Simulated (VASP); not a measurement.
# HfTeSe (P3m1) in VASP: a series of runs

HfTeSe is run at these levels: LDA, r2SCAN; tasks: single point.

Everything below comes from runs of VASP 6.6.1. Logs are shortened: lines on timing, memory, paths and dates and some standing lists are left out, and cuts for length are marked.

### Step 1. The cell of the first run

Symmetry: P3m1, No. 156, trigonal system. The conventional cell has a = 3.960 Å, b = 3.960 Å, c = 6.902 Å, α = 90.00°, β = 90.00°, γ = 120.00°. Hf (site symmetry 3m) has 3 Se at 2.72 Å and 3 Te at 2.95 Å within 3.6 Å. Te (site symmetry 3m) has 3 Hf at 2.95 Å and 6 Te at 3.96 Å and 6 Se at 4.04 to 4.24 Å within 4.3 Å. Se (site symmetry 3m) has 3 Hf at 2.72 Å within 3.6 Å.

### Step 2. Single point, LDA (31.25 Å³/atom)

INCAR

```
PREC = Accurate ; ENCUT = 500
EDIFF = 1E-6 ; ISMEAR = -1
SIGMA = 0.05 ; LREAL = F
LASPH = T ; NELM = 120
ALGO = Normal ; ISIF = 2
LWAVE = F ; LCHARG = T
LELF = T ; LVHAR = T
NBANDS = 18 ; GGA_COMPAT = F
```

KPOINTS

```
Automatic mesh
0
Gamma
  8 8 4
```

POSCAR

```
HfTeSe
1.0
    3.9601893664      0.0000000000      0.0000000000
   -1.9800946833      3.4296245951      0.0000000000
    0.0000000000      0.0000000000      6.9023502135
Hf Te Se
1 1 1
Direct
    0.0000000000      0.0000000000      0.9817656800
    0.6666666667      0.3333333333      0.2507150000
    0.3333333333      0.6666666667      0.7675193100
```

Potentials or basis: VASP PAW LDA potentials, release 64 (Hf_pv, Te, Se).

Run with:

```bash
> cat potpaw_LDA.64/Hf_pv/POTCAR potpaw_LDA.64/Te/POTCAR potpaw_LDA.64/Se/POTCAR > POTCAR
> mpirun -np 1 vasp_std > vasp.out
```

OUTCAR:

```text
PREC = Accurate
   ENCUT = 500
   EDIFF = 1E-6
   ISMEAR = -1
   LREAL = F
   LASPH = T
   NELM = 120
   ISIF = 2

 ion  position               nearest neighbor table
   1  0.000  0.000  0.982-   3 2.72   3 2.72   3 2.72   2 2.95   2 2.95   2 2.95
   2  0.667  0.333  0.251-   1 2.95   1 2.95   1 2.95
   3  0.333  0.667  0.768-   1 2.72   1 2.72   1 2.72

  LATTYP: Found a hexagonal cell.
 ALAT       =     3.9601893664
 C/A-ratio  =     1.7429343839

  Lattice vectors:

 A1 = (   3.9601893664,   0.0000000000,   0.0000000000)
 A2 = (  -1.9800946833,   3.4296245951,   0.0000000000)
 A3 = (   0.0000000000,   0.0000000000,   6.9023502135)

Analysis of symmetry for initial positions (statically):
=====================================================================
 Subroutine PRICEL returns:
 Original cell was already a primitive cell.

 Routine SETGRP: Setting up the symmetry group for a
 hexagonal supercell.

 Subroutine GETGRP returns: Found  6 space group operations
 (whereof  6 operations were pure point group operations)
 out of a pool of 24 trial point group operations.

The static configuration has the point symmetry C_3v.

Analysis of symmetry for dynamics (positions and initial velocities):
=====================================================================
 Subroutine PRICEL returns:
 Original cell was already a primitive cell.

 Routine SETGRP: Setting up the symmetry group for a
 hexagonal supercell.

 Subroutine GETGRP returns: Found  6 space group operations
 (whereof  6 operations were pure point group operations)
 out of a pool of 24 trial point group operations.

The dynamic configuration has the point symmetry C_3v.

 Subroutine INISYM returns: Found  6 space group operations
 (whereof  6 operations are pure point group operations),
 and found     1 'primitive' translations

----------------------------------------------------------------------------------------

                                     Primitive cell

  volume of cell :      93.7475

  direct lattice vectors                    reciprocal lattice vectors
[... 82 lines left out ...]
   ICHARG =      2    charge: 1-file 2-atom 10-const
   ISPIN  =      1    spin polarized calculation?
   LNONCOLLINEAR =      F non collinear calculations
   LSORBIT =      F    spin-orbit coupling
   LASPH  =      T    aspherical Exc in radial PAW
   ENCUT  =  500.0 eV  36.75 Ry    6.06 a.u.   7.22  7.22 12.58*2*pi/ulx,y,z
   NELM   =    120;   NELMIN=  2; NELMDL= -5     # of ELM steps
   EDIFF  = 0.1E-05   stopping-criterion for ELM
   LREAL  =      F    real-space projection
   EDIFFG = 0.1E-04   stopping-criterion for IOM
   NSW    =      0    number of steps for IOM
   IBRION =     -1    ionic relax: 0-MD 1-quasi-New 2-CG
   NFREE  =      0    steps in history (QN), initial steepest desc. (CG)
   ISIF   =      2    stress and relaxation
   ISYM   =      2    0-nonsym 1-usesym 2-fastsym
   POTIM  = 0.5000    time-step for ionic-motion
   TEBEG  =    0.0;   TEEND  =   0.0 temperature during run
   PSTRESS=    0.0 pullay stress
   NELECT =      22.0000    total number of electrons
   NUPDOWN=      -1.0000    fix difference up-down
   EMIN   =  10.00;   EMAX   =-10.00  energy-range for DOS
   EFERMI =   0.00;   METHOD = LEGACY
   ISMEAR =    -1;   SIGMA  =   0.05  broadening in eV -4-tet -1-fermi 0-gaus
   EFERMI_NEDOS =   21; number of points for ismear=-14 and -15
   IALGO  =     38    algorithm
   IMIX   =      4    mixing-type and parameters
     AMIX     =   0.40;   BMIX     =  1.00
     AMIX_MAG =   1.60;   BMIX_MAG =  1.00
  volume/ion in A,a.u.               =      31.25       210.88
  Fermi-wavevector in a.u.,A,eV,Ry     =   1.009786  1.908218 13.873414  1.019667
  Thomas-Fermi vector in A             =   2.142735
   LORBIT       =      0    0 simple, 1 ext, 2 COOP (PROOUT), +10 PAW based schemes
   GGA     = CA    functional components
   LHFCALC =     F    Hartree Fock is set to
   AEXX    =    0.0000 exact exchange contribution
   IVDW    =     0    specifies the selected vdW correction
   LEPSILON=     F    determine dielectric tensor
   LRPA    =     F    only Hartree local field effects (RPA)
 non-spin polarized calculation
  energy-cutoff  :      500.00
  volume of cell :       93.75
 maximum number of plane-waves:      2402
 NGX is ok and might be reduce to    30
   NGX = 15   NGY = 15   NGZ = 25

 number of electron      22.0000002 magnetization

 Free energy of the ion-electron system (eV)
  ---------------------------------------------------
  ext. energy  EPLUGINS =         0.00000000
  ---------------------------------------------------
  free energy    TOTEN  =       -21.57260095 eV

  energy without entropy =      -21.56625134  energy(sigma->0) =      -21.56942615

 E-fermi :   3.4738     XC(G=0):  -9.2240

 val. band max:        3.4332345751   @ k =   0.0000   0.0000   0.5000
 cond. band min:       3.4769946295   @ k =   0.0000   0.0000   0.2500
 fundamental gap:      0.0437600545
 Fermi energy:         3.4738066400

 k-point     1 :       0.0000    0.0000    0.0000
  band No.  band energies     occupation
      1     -28.2458      2.00000
      2     -28.2362      2.00000
      3     -28.2362      2.00000
      4      -9.8521      2.00000
      5      -7.6893      2.00000
      6      -1.4618      2.00000
[... 481 lines left out ...]
      5      -6.9896      2.00000
      6      -1.0147      2.00000
[... 10 lines left out ...]
     17       8.6345      0.00000
     18       9.4147      0.00000

 [... further k-points ...]

------------------------ aborting loop because EDIFF is reached ----------------------------------------

  FORCE on cell =-STRESS in cart. coord.  units (eV):
  Direction    XX          YY          ZZ          XY          YZ          ZX
  --------------------------------------------------------------------------------------
  -------------------------------------------------------------------------------------
  Total       -4.3338842     -4.3338842     -3.3896117      0.0000000     -0.0000000      0.0000000
  in kB      -74.0676138    -74.0676138    -57.9296636      0.0000000     -0.0000000      0.0000000
  external PRESSURE =     -68.6882971 kB  Pullay stress =       0.0000000 kB

 VOLUME and BASIS-vectors are now :
 -----------------------------------------------------------------------------
  energy-cutoff  :      500.00
  volume of cell :       93.75
      direct lattice vectors                 reciprocal lattice vectors
     3.960189366  0.000000000  0.000000000     0.252513177  0.145788551  0.000000000
    -1.980094683  3.429624595  0.000000000     0.000000000  0.291577102  0.000000000
     0.000000000  0.000000000  6.902350214     0.000000000  0.000000000  0.144878189

 POSITION                                       TOTAL-FORCE (eV/Angst)
 -----------------------------------------------------------------------------------
      0.00000      0.00000      6.77649         0.000000     -0.000000     -0.073858
      1.98009      1.14321      1.73052        -0.000000      0.000000     -0.722141
     -0.00000      2.28642      5.29769         0.000000      0.000000      0.795998
 -----------------------------------------------------------------------------------
    total drift:                               -0.000000      0.000000      0.000476

  FREE ENERGIE OF THE ION-ELECTRON SYSTEM (eV)
  ---------------------------------------------------
  free  energy   TOTEN  =       -21.5726009494 eV

  energy  without entropy=      -21.5662513436  energy(sigma->0) =      -21.56942615
```

stdout:

```text
POSCAR found type information on POSCAR HfTeSe
 POSCAR found :  3 types and       3 ions
 scaLAPACK will be used
 LDA part: xc-table for (Slater(with rela. corr.)+CA(PZ))
 , standard interpolation
 POSCAR, INCAR and KPOINTS ok, starting setup
 FFT: planning ... GRIDC
 FFT: planning ... GRID_SOFT
 FFT: planning ... GRID
 WAVECAR not read
 entering main loop
```

Wall time 25 s (1 thread of Intel Xeon 6975P-C (Granite Rapids), shared host); peak memory 0.21 GiB.

Results:

* Free energy: -21.5726 eV
* Pressure: -6.9 GPa
* Largest force: 0.796 eV/Å
* Band gap on the k mesh: zero (bands 11 and 12 overlap by 0.04 eV)

Forces on the atoms (eV/Å):
```
Hf   0.000  0.000 -0.074
Te   0.000  0.000 -0.722
Se   0.000  0.000  0.796
```

Stress tensor (GPa, compression positive):
```
-7.41  0.00  0.00
 0.00 -7.41  0.00
 0.00  0.00 -5.79
```

Caveat: the cell stands under tension; spin-orbit coupling is left out, which moves the levels of the heavy elements.

### Step 3. Single point, r2SCAN (27.71 Å³/atom)

This run uses another cell than the first one, of 27.71 Å³/atom.

POSCAR

```
HfTeSe
1.0
    3.8047250936      0.0000000000      0.0000000000
   -1.9023625468      3.2949885855      0.0000000000
    0.0000000000      0.0000000000      6.6313861870
Hf Te Se
1 1 1
Direct
    0.0000000000      0.0000000000      0.9817656800
    0.6666666667      0.3333333333      0.2507150000
    0.3333333333      0.6666666667      0.7675193100
```

INCAR.step1

```
SYSTEM = HfTeSe
PREC = Accurate
ENCUT = 550
ISMEAR = -1
SIGMA = 0.05
LREAL = .FALSE.
LASPH = .TRUE.
NELM = 120
NBANDS = 18
GGA = PE
ALGO = Normal
EDIFF = 1E-5
LWAVE = .TRUE.
LCHARG = .FALSE.
GGA_COMPAT = .FALSE.
```

INCAR.step2

```
SYSTEM = HfTeSe
PREC = Accurate
ENCUT = 550
EDIFF = 1E-6
ISMEAR = -1
SIGMA = 0.05
LREAL = .FALSE.
LASPH = .TRUE.
NELM = 120
ALGO = Normal
ISIF = 2
LWAVE = .FALSE.
LCHARG = .FALSE.
METAGGA = R2SCAN
LMIXTAU = .TRUE.
NBANDS = 18
ISTART = 1
GGA_COMPAT = .FALSE.
```

KPOINTS

```
regular mesh
0
G
  8 8 4
  0 0 0
```

Potentials or basis: VASP PAW PBE potentials, release 64 (Hf_pv, Te, Se).

Run with:

```bash
> cat potpaw_PBE.64/Hf_pv/POTCAR potpaw_PBE.64/Te/POTCAR potpaw_PBE.64/Se/POTCAR > POTCAR
> cp INCAR.step1 INCAR
> mpirun -np 1 vasp_std > vasp.out
> cp INCAR.step2 INCAR
> mpirun -np 1 vasp_std > vasp.out
```

Run time: 1.7 min. Hardware: 1 thread of Intel Xeon 6975P-C (Granite Rapids), shared host; peak memory 0.26 GiB.

Results (log left out):

```
Free energy            : -88.6071 eV
Pressure               : 5.1 GPa
Largest force          : 0.817 eV/Å
Band gap on the k mesh : zero (filled and empty bands touch)
```

Forces on the atoms (eV/Å):
```
Hf   0.000  0.000 -0.112
Te   0.000  0.000  0.817
Se   0.000  0.000 -0.706
```

Stress tensor (GPa, compression positive):
```
5.09 0.00 0.00
0.00 5.09 0.00
0.00 0.00 5.01
```

Levels at points of the mesh, in eV from the Fermi level:
| k point | band 7 | band 8 | band 9 | band 10 | band 11 | band 12 | band 13 | band 14 | band 15 | band 16 |
| --- | --- | --- | --- | --- | --- | --- | --- | --- | --- | --- |
| (0.00, 0.00, 0.00) | -3.52 | -3.52 | -0.91 | 0.01 | 0.01 | 0.91 | 0.91 | 1.32 | 4.06 | 4.56 |
| (0.50, 0.00, 0.00) | -4.20 | -3.52 | -3.42 | -2.76 | -1.65 | 0.22 | 2.72 | 2.82 | 4.10 | 5.15 |
| (0.00, 0.00, 0.50) | -3.50 | -3.50 | -2.80 | -0.10 | -0.10 | 0.90 | 0.90 | 1.83 | 4.84 | 4.90 |
| (0.50, 0.00, 0.50) | -4.68 | -3.50 | -3.35 | -1.90 | -1.48 | 0.01 | 2.72 | 2.84 | 4.11 | 4.63 |

Caveat: the cell stands under pressure; the PAW data sets were made with another functional, which shifts forces and pressure a little; spin-orbit coupling is left out, which moves the levels of the heavy elements.

### Step 4. Single point, r2SCAN (30.07 Å³/atom)

This run uses another cell than the first one, of 30.07 Å³/atom.

POSCAR

```
HfTeSe
1.0
    3.9097356003      0.0000000000      0.0000000000
   -1.9548678002      3.3859303520      0.0000000000
    0.0000000000      0.0000000000      6.8144126099
Hf Te Se
1 1 1
Direct
    0.0000000000      0.0000000000      0.9817656800
    0.6666666667      0.3333333333      0.2507150000
    0.3333333333      0.6666666667      0.7675193100
```

INCAR.step1

```
SYSTEM = HfTeSe
  ALGO = Normal
  EDIFF = 1E-5
  ENCUT = 550
  GGA = PE
  GGA_COMPAT = .False.
  ISMEAR = -1
  LASPH = .True.
  LCHARG = .False.
  LREAL = .False.
  LWAVE = .True.
  NBANDS = 18
  NELM = 120
  PREC = Accurate
  SIGMA = 0.05
```

INCAR.step2

```
SYSTEM = HfTeSe
  ALGO = Normal
  EDIFF = 1E-6
  ENCUT = 550
  GGA_COMPAT = .False.
  ISIF = 2
  ISMEAR = -1
  ISTART = 1
  LASPH = .True.
  LCHARG = .True.
  LELF = .True.
  LMIXTAU = .True.
  LREAL = .False.
  LVHAR = .True.
  LWAVE = .False.
  METAGGA = R2SCAN
  NBANDS = 18
  NELM = 120
  PREC = Accurate
  SIGMA = 0.05
```

KPOINTS

```
k-points
0
Gamma
  8 8 4
  0 0 0
```

Potentials or basis: VASP PAW PBE potentials, release 64 (Hf_pv, Te, Se).

Run with:

```bash
> cat potpaw_PBE.64/Hf_pv/POTCAR potpaw_PBE.64/Te/POTCAR potpaw_PBE.64/Se/POTCAR > POTCAR
> cp INCAR.step1 INCAR
> mpirun -np 1 vasp_std > vasp.out
> cp INCAR.step2 INCAR
> mpirun -np 1 vasp_std > vasp.out
```

OUTCAR:

```text
SYSTEM = HfTeSe
   EDIFF = 1E-6
   ENCUT = 550
   ISIF = 2
   ISMEAR = -1
   ISTART = 1
   LASPH = .True.
   LREAL = .False.
   METAGGA = R2SCAN
   NELM = 120
   PREC = Accurate

 ion  position               nearest neighbor table
   1  0.000  0.000  0.982-   3 2.69   3 2.69   3 2.69   2 2.91   2 2.91   2 2.91
   2  0.667  0.333  0.251-   1 2.91   1 2.91   1 2.91
   3  0.333  0.667  0.768-   1 2.69   1 2.69   1 2.69

  LATTYP: Found a hexagonal cell.
 ALAT       =     3.9097356003
 C/A-ratio  =     1.7429343839

  Lattice vectors:

 A1 = (   3.9097356003,   0.0000000000,   0.0000000000)
 A2 = (  -1.9548678002,   3.3859303520,   0.0000000000)
 A3 = (   0.0000000000,   0.0000000000,   6.8144126099)

Analysis of symmetry for initial positions (statically):
=====================================================================
 Subroutine PRICEL returns:
 Original cell was already a primitive cell.

 Routine SETGRP: Setting up the symmetry group for a
 hexagonal supercell.

 Subroutine GETGRP returns: Found  6 space group operations
 (whereof  6 operations were pure point group operations)
[... 160 lines left out ...]
  ext. energy  EPLUGINS =         0.00000000
  ---------------------------------------------------
  free energy    TOTEN  =       -88.68114992 eV

  energy without entropy =      -88.67962888  energy(sigma->0) =      -88.68038940

 E-fermi :   3.8972     XC(G=0):  -9.5494

 val. band max:        3.7971011570   @ k =   0.0000   0.0000   0.0000
 cond. band min:       4.0203383307   @ k =   0.5000  -0.0000   0.5000
 fundamental gap:      0.2232371737
 Fermi energy:         3.8971664287

 k-point     1 :       0.0000    0.0000    0.0000
  band No.  band energies     occupation
      1     -29.3074      2.00000
      2     -29.2846      2.00000
      3     -29.2846      2.00000
      4     -10.3004      2.00000
      5      -7.8945      2.00000
      6      -1.4915      2.00000
[... 481 lines left out ...]
      5      -7.1019      2.00000
      6      -1.0220      2.00000
[... 10 lines left out ...]
     17       9.5951      0.00000
     18      10.4319      0.00000

 [... further k-points ...]
[... 5 lines left out ...]
  --------------------------------------------------------------------------------------
  -------------------------------------------------------------------------------------
  Total       -0.7493426     -0.7493426     -0.7358713      0.0000000     -0.0000000      0.0000000
  in kB      -13.3087464    -13.3087464    -13.0694884      0.0000000     -0.0000000      0.0000000
  external PRESSURE =     -13.2289938 kB  Pullay stress =       0.0000000 kB

 VOLUME and BASIS-vectors are now :
 -----------------------------------------------------------------------------
  energy-cutoff  :      550.00
  volume of cell :       90.21
      direct lattice vectors                 reciprocal lattice vectors
     3.909735600  0.000000000  0.000000000     0.255771771  0.147669901  0.000000000
    -1.954867800  3.385930352  0.000000000     0.000000000  0.295339802  0.000000000
     0.000000000  0.000000000  6.814412610     0.000000000  0.000000000  0.146747791

 POSITION                                       TOTAL-FORCE (eV/Angst)
 -----------------------------------------------------------------------------------
      0.00000      0.00000      6.69016         0.000000     -0.000000      0.017380
      1.95487      1.12864      1.70848        -0.000000      0.000000     -0.215913
     -0.00000      2.25729      5.23019        -0.000000      0.000000      0.198534
 -----------------------------------------------------------------------------------
    total drift:                                0.000000     -0.000000     -0.000125

  FREE ENERGIE OF THE ION-ELECTRON SYSTEM (eV)
  ---------------------------------------------------
  free  energy   TOTEN  =       -88.6811499238 eV

  energy  without entropy=      -88.6796288838  energy(sigma->0) =      -88.68038940
```

OUTCAR.step1:

```text
SYSTEM = HfTeSe
   EDIFF = 1E-5
   ENCUT = 550
   GGA = PE
   ISMEAR = -1
   LASPH = .True.
[... 729 lines left out ...]
      0.00000      0.00000      6.69016         0.000000     -0.000000     -0.058010
      1.95487      1.12864      1.70848        -0.000000      0.000000      0.039530
     -0.00000      2.25729      5.23019         0.000000      0.000000      0.018480
 -----------------------------------------------------------------------------------
    total drift:                                0.000000     -0.000000      0.000524

  FREE ENERGIE OF THE ION-ELECTRON SYSTEM (eV)
  ---------------------------------------------------
  free  energy   TOTEN  =       -19.8115880964 eV

  energy  without entropy=      -19.8056138054  energy(sigma->0) =      -19.80860095
```

OSZICAR.step1:

```text
N       E                     dE             d eps       ncg     rms          rms(c)
DAV:   1     0.891060321647E+02    0.89106E+02   -0.10536E+04  1260   0.109E+03
DAV:   2    -0.152047130207E+02   -0.10431E+03   -0.10158E+03  1666   0.216E+02
DAV:   3    -0.209942396696E+02   -0.57895E+01   -0.57599E+01  1640   0.421E+01
DAV:   4    -0.210767066686E+02   -0.82467E-01   -0.82430E-01  1910   0.573E+00
DAV:   5    -0.210771862172E+02   -0.47955E-03   -0.47951E-03  1622   0.366E-01    0.416E+01
DAV:   6    -0.198910219278E+02    0.11862E+01   -0.33392E+00  1340   0.809E+00    0.306E+01
DAV:   7    -0.198338536607E+02    0.57168E-01   -0.10803E+00  1344   0.562E+00    0.254E+00
DAV:   8    -0.198149949187E+02    0.18859E-01   -0.83354E-02  1372   0.163E+00    0.110E+00
DAV:   9    -0.198113209523E+02    0.36740E-02   -0.19886E-02  1586   0.743E-01    0.261E-01
DAV:  10    -0.198115356433E+02   -0.21469E-03   -0.24083E-03  1460   0.245E-01    0.147E-01
DAV:  11    -0.198115911751E+02   -0.55532E-04   -0.91024E-05  1566   0.572E-02    0.113E-01
DAV:  12    -0.198115880964E+02    0.30787E-05   -0.23639E-05  1360   0.257E-02
   1 F= -.19811588E+02 E0= -.19808601E+02  d E =-.597429E-02
```

It took 2.3 min on 1 thread of Intel Xeon 6975P-C (Granite Rapids), shared host; peak memory 0.27 GiB.

Results:

* Free energy: -88.6811 eV
* Pressure: -1.3 GPa
* Largest force: 0.216 eV/Å
* Band gap on the k mesh: 0.22 eV (least direct gap 1.02 eV)

Forces in eV/Å, atoms in the order of the input:
```
Hf   0.000  0.000  0.017
Te   0.000  0.000 -0.216
Se   0.000  0.000  0.199
```

Caveat: the PAW data sets were made with another functional, which shifts forces and pressure a little; spin-orbit coupling is left out, which moves the levels of the heavy elements.

(Continued in part 2 of 2.)
